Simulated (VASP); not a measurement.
# In2Au (Immm) in VASP: notebook, part 2 of 2

VASP 6.6.1. The steps go on from the part before.

### Step 3. Single point, r2SCAN (uniaxial strain along a: -6.0 %)

Input file POSCAR:

```
In2Au
1.0
    3.0876745517      3.0876745517      0.0000000000
   -3.3340315638      3.3340315638      0.0000000000
    0.0000000000      0.0000000000      6.6680631275
In Au
4 2
Direct
    0.0000000000      0.5000000000      0.7570712179
    0.5000000000      0.0000000000      0.7429287821
    0.5000000000      0.0000000000      0.2570712179
    0.0000000000      0.5000000000      0.2429287821
    0.0000000000      0.0000000000      0.0000000000
    0.5000000000      0.5000000000      0.5000000000
```

Input file INCAR.step1:

```
PREC = Accurate
ENCUT = 520
ISMEAR = 0
SIGMA = 0.1
LREAL = False
LASPH = True
NELM = 80
NBANDS = 46
GGA = PE
ALGO = Normal
EDIFF = 1E-4
LWAVE = True
LCHARG = False
```

Input file INCAR.step2:

```
PREC = Accurate
ENCUT = 520
EDIFF = 1E-6
ISMEAR = 0
SIGMA = 0.1
LREAL = False
LASPH = True
NELM = 80
ALGO = Normal
ISIF = 2
LWAVE = False
LCHARG = False
METAGGA = R2SCAN
LMIXTAU = True
NBANDS = 46
ISTART = 1
```

Input file KPOINTS:

```
regular mesh
0
Gamma
  8 8 6
```

Potentials or basis: VASP PAW PBE potentials, release 64 (In_d, Au).

On the command line:

```bash
cat potpaw_PBE.64/In_d/POTCAR potpaw_PBE.64/Au/POTCAR > POTCAR
cp INCAR.step1 INCAR
mpirun -np 1 vasp_std > vasp.out
cp INCAR.step2 INCAR
mpirun -np 1 vasp_std > vasp.out
```

OUTCAR:

```text
PREC = Accurate
   ENCUT = 520
   EDIFF = 1E-6
   ISMEAR = 0
   LREAL = False
   LASPH = True
   NELM = 80
   ISIF = 2
   METAGGA = R2SCAN
   ISTART = 1

 ion  position               nearest neighbor table
   1  0.000  0.500  0.757-   6 2.78   6 2.78   5 2.86   5 2.86   2 3.21   2 3.21   2 3.21   2 3.21
                             4 3.24   4 3.43
   2  0.500  0.000  0.743-   5 2.78   5 2.78   6 2.86   6 2.86   1 3.21   1 3.21   1 3.21   1 3.21
                             3 3.24   3 3.43
   3  0.500  0.000  0.257-   5 2.78   5 2.78   6 2.86   6 2.86   4 3.21   4 3.21   4 3.21   4 3.21
                             2 3.24   2 3.43
   4  0.000  0.500  0.243-   6 2.78   6 2.78   5 2.86   5 2.86   3 3.21   3 3.21   3 3.21   3 3.21
                             1 3.24   1 3.43
   5  0.000  0.000  0.000-   2 2.78   3 2.78   2 2.78   3 2.78   1 2.86   4 2.86   1 2.86   4 2.86

   6  0.500  0.500  0.500-   1 2.78   4 2.78   1 2.78   4 2.78   2 2.86   3 2.86   3 2.86   2 2.86

  LATTYP: Found a simple orthorhombic cell.
 ALAT       =     4.3666312272
 B/A-ratio  =     1.0797872340
 C/A-ratio  =     1.5270497508

  Lattice vectors:

 A1 = (   3.0876745517,   3.0876745517,   0.0000000000)
 A2 = (  -3.3340315638,   3.3340315638,   0.0000000000)
 A3 = (   0.0000000000,   0.0000000000,   6.6680631275)

Analysis of symmetry for initial positions (statically):
=====================================================================
 Subroutine PRICEL returns following result:

  LATTYP: Found a body centered orthorhombic cell.
 ALAT       =     4.3666312272
 B/A-ratio  =     1.0797872340
 C/A-ratio  =     1.5270497508

  Lattice vectors:

 A1 = (   0.1231785060,  -3.2108530578,  -3.3340315637)
 A2 = (  -0.1231785060,   3.2108530578,  -3.3340315637)
 A3 = (   3.2108530578,  -0.1231785061,   3.3340315637)

   2 primitive cells build up your supercell.

 Routine SETGRP: Setting up the symmetry group for a
 simple orthorhombic supercell.

 Subroutine GETGRP returns: Found  8 space group operations
 (whereof  8 operations were pure point group operations)
 out of a pool of  8 trial point group operations.

The static configuration has the point symmetry D_2h.

Analysis of symmetry for dynamics (positions and initial velocities):
=====================================================================
 Subroutine PRICEL returns following result:

  LATTYP: Found a body centered orthorhombic cell.
 ALAT       =     4.3666312272
 B/A-ratio  =     1.0797872340
 C/A-ratio  =     1.5270497508

  Lattice vectors:

 A1 = (   0.1231785060,  -3.2108530578,  -3.3340315637)
 A2 = (  -0.1231785060,   3.2108530578,  -3.3340315637)
 A3 = (   3.2108530578,  -0.1231785061,   3.3340315637)

   2 primitive cells build up your supercell.

 Routine SETGRP: Setting up the symmetry group for a
 simple orthorhombic supercell.

 Subroutine GETGRP returns: Found  8 space group operations
 (whereof  8 operations were pure point group operations)
 out of a pool of  8 trial point group operations.

The dynamic configuration has the point symmetry D_2h.

 Subroutine INISYM returns: Found  8 space group operations
 (whereof  8 operations are pure point group operations),
 and found     2 'primitive' translations

[... 44 lines left out ...]
     0.000000000  0.000000000  0.000000000

 Subroutine IBZKPT returns following result:
 ===========================================

 Found    100 irreducible k-points:

 Following reciprocal coordinates:
            Coordinates               Weight
  0.000000  0.000000  0.000000      1.000000
  0.125000  0.000000  0.000000      2.000000
  0.250000  0.000000  0.000000      2.000000
  0.375000  0.000000  0.000000      2.000000
  0.500000  0.000000  0.000000      1.000000
  0.000000  0.125000  0.000000      2.000000
[... 16 lines left out ...]
  0.250000  0.500000  0.000000      2.000000
  0.375000  0.500000  0.000000      2.000000
 [... further k-points ...]
   k-points           NKPTS =    100   k-points in BZ     NKDIM =    100   number of bands    NBANDS=     46
   number of dos      NEDOS =    301   number of ions     NIONS =      6
   total plane-waves  NPLWV =  57600
   dimension x,y,z NGX =    32 NGY =   36 NGZ =   50
   dimension x,y,z NGXF=    64 NGYF=   72 NGZF=  100
   ions per type =               4   2
   NGX,Y,Z   is equivalent  to a cutoff of  12.18, 12.69, 12.47 a.u.
   NGXF,Y,Z  is equivalent  to a cutoff of  24.37, 25.39, 24.93 a.u.
 SYSTEM =  unknown system
   PREC   = accura    normal or accurate (medium, high low for compatibility)
   ISTART =      1    job   : 0-new  1-cont  2-samecut
   ICHARG =      0    charge: 1-file 2-atom 10-const
   ISPIN  =      1    spin polarized calculation?
   LNONCOLLINEAR =      F non collinear calculations
   LSORBIT =      F    spin-orbit coupling
   LASPH  =      T    aspherical Exc in radial PAW
   ENCUT  =  520.0 eV  38.22 Ry    6.18 a.u.   8.12  8.77 12.40*2*pi/ulx,y,z
   NELM   =     80;   NELMIN=  2; NELMDL=  0     # of ELM steps
   EDIFF  = 0.1E-05   stopping-criterion for ELM
   LREAL  =      F    real-space projection
   EDIFFG = 0.1E-04   stopping-criterion for IOM
   NSW    =      0    number of steps for IOM
   IBRION =     -1    ionic relax: 0-MD 1-quasi-New 2-CG
   NFREE  =      0    steps in history (QN), initial steepest desc. (CG)
   ISIF   =      2    stress and relaxation
   ISYM   =      2    0-nonsym 1-usesym 2-fastsym
   POTIM  = 0.5000    time-step for ionic-motion
   TEBEG  =    0.0;   TEEND  =   0.0 temperature during run
   PSTRESS=    0.0 pullay stress
   NELECT =      74.0000    total number of electrons
   NUPDOWN=      -1.0000    fix difference up-down
   EMIN   =  10.00;   EMAX   =-10.00  energy-range for DOS
   EFERMI =   0.00;   METHOD = LEGACY
   ISMEAR =     0;   SIGMA  =   0.10  broadening in eV -4-tet -1-fermi 0-gaus
   EFERMI_NEDOS =   21; number of points for ismear=-14 and -15
   IALGO  =     38    algorithm
   IMIX   =      4    mixing-type and parameters
     AMIX     =   0.40;   BMIX     =  1.00
     AMIX_MAG =   1.60;   BMIX_MAG =  1.00
  volume/ion in A,a.u.               =      22.88       154.41
  Fermi-wavevector in a.u.,A,eV,Ry     =   1.332320  2.517719 24.151370  1.775076
  Thomas-Fermi vector in A             =   2.461263
   LORBIT       =      0    0 simple, 1 ext, 2 COOP (PROOUT), +10 PAW based schemes
   METAGGA = R2SCAN    functional components
   LHFCALC =     F    Hartree Fock is set to
   AEXX    =    0.0000 exact exchange contribution
   IVDW    =     0    specifies the selected vdW correction
   LEPSILON=     F    determine dielectric tensor
   LRPA    =     F    only Hartree local field effects (RPA)
 non-spin polarized calculation
 Gauss-broadening in eV      SIGMA  =   0.10
  energy-cutoff  :      520.00
  volume of cell :      137.29
 maximum number of plane-waves:      3744
   NGX = 17   NGY = 17   NGZ = 25

 number of electron      73.9999972 magnetization

 Free energy of the ion-electron system (eV)
  ---------------------------------------------------
  ext. energy  EPLUGINS =         0.00000000
  ---------------------------------------------------
  free energy    TOTEN  =      -193.24343383 eV

  energy without entropy =     -193.23394458  energy(sigma->0) =     -193.23868920

 E-fermi :   8.2075     XC(G=0): -11.6231

 val. band max:        8.2070211075   @ k =   0.3750   0.1250   0.1667
 cond. band min:       8.2117833190   @ k =   0.1250   0.5000   0.1667
 fundamental gap:      0.0047622115
 Fermi energy:         8.2075385947

 k-point     1 :       0.0000    0.0000    0.0000
  band No.  band energies     occupation
      1      -7.4709      2.00000
      2      -7.4255      2.00000
      3      -7.4224      2.00000
      4      -7.3969      2.00000
      5      -7.3068      2.00000
      6      -7.2785      2.00000
[... 1165 lines left out ...]
     45      16.9060      0.00000
     46      16.9060      0.00000

 [... further k-points ...]
[... 5 lines left out ...]
  --------------------------------------------------------------------------------------
  -------------------------------------------------------------------------------------
  Total        2.9422370      2.9422370      1.4941089      2.1578996      0.0000000      0.0000000
  in kB       34.3366015     34.3366015     17.4366039     25.1831992      0.0000000      0.0000000
  external PRESSURE =      28.7032690 kB  Pullay stress =       0.0000000 kB

 VOLUME and BASIS-vectors are now :
 -----------------------------------------------------------------------------
  energy-cutoff  :      520.00
  volume of cell :      137.29
      direct lattice vectors                 reciprocal lattice vectors
     3.087674552  3.087674552  0.000000000     0.161934165  0.161934165  0.000000000
    -3.334031564  3.334031564  0.000000000    -0.149968586  0.149968586  0.000000000
     0.000000000  0.000000000  6.668063127     0.000000000  0.000000000  0.149968586

 POSITION                                       TOTAL-FORCE (eV/Angst)
 -----------------------------------------------------------------------------------
     -1.66702      1.66702      5.04820         0.000000      0.000000      0.164445
      1.54384      1.54384      4.95390        -0.000000     -0.000000     -0.164445
      1.54384      1.54384      1.71417         0.000000      0.000000      0.164445
     -1.66702      1.66702      1.61986         0.000000      0.000000     -0.164445
      0.00000      0.00000      0.00000         0.000000     -0.000000      0.000000
     -0.12318      3.21085      3.33403        -0.000000      0.000000      0.000000
 -----------------------------------------------------------------------------------
    total drift:                               -0.000000      0.000000     -0.000000

  FREE ENERGIE OF THE ION-ELECTRON SYSTEM (eV)
  ---------------------------------------------------
  free  energy   TOTEN  =      -193.2434338291 eV

  energy  without entropy=     -193.2339445771  energy(sigma->0) =     -193.23868920
```

Wall time 48 min (1 thread of Oxide Virtual Turin-like, shared host); peak memory 0.57 GiB.

What came out:

```
Free energy            : -193.2434 eV
Pressure               : 2.9 GPa
Largest force          : 0.164 eV/Å
Band gap on the k mesh : zero (bands 37 and 38 overlap by 3.76 eV)
```

Forces in eV/Å, atoms in the order of the input:
```
In   0.000  0.000  0.164
In   0.000  0.000 -0.164
In   0.000  0.000  0.164
In   0.000  0.000 -0.164
Au   0.000  0.000  0.000
Au   0.000  0.000  0.000
```

Stress tensor (GPa, compression positive):
```
3.43 2.52 0.00
2.52 3.43 0.00
0.00 0.00 1.74
```

Levels at points of the mesh, in eV from the Fermi level:
| k point | band 34 | band 35 | band 36 | band 37 | band 38 | band 39 | band 40 | band 41 |
| --- | --- | --- | --- | --- | --- | --- | --- | --- |
| (0.00, 0.00, 0.00) | -2.47 | -1.50 | -0.21 | 0.40 | 2.58 | 2.92 | 2.99 | 3.43 |
| (0.50, 0.00, 0.00) | -3.08 | -3.00 | -3.00 | 0.44 | 0.44 | 1.76 | 1.76 | 3.87 |
| (0.00, 0.50, 0.00) | -3.36 | -3.33 | -3.33 | 1.06 | 1.06 | 3.14 | 3.14 | 4.84 |
| (0.50, 0.50, 0.00) | -4.59 | -2.32 | -2.32 | -2.06 | -2.06 | -0.34 | -0.34 | 2.36 |
| (0.00, 0.00, 0.50) | -1.43 | -0.72 | -0.72 | 0.06 | 0.06 | 0.18 | 0.18 | 3.47 |
| (0.50, 0.00, 0.50) | -5.01 | 0.52 | 0.52 | 0.66 | 0.66 | 1.58 | 1.58 | 2.66 |
| (0.00, 0.50, 0.50) | -5.08 | 0.39 | 0.39 | 1.32 | 1.32 | 1.92 | 1.92 | 3.48 |
| (0.50, 0.50, 0.50) | -4.23 | -4.16 | -4.16 | -2.44 | -2.44 | 3.54 | 3.54 | 3.56 |

Caveat: the cell differs from its parent crystal (uniaxial strain along a: -6.0 %); the PAW data sets were made with another functional, which shifts forces and pressure a little; spin-orbit coupling is left out, which moves the levels of the heavy elements.
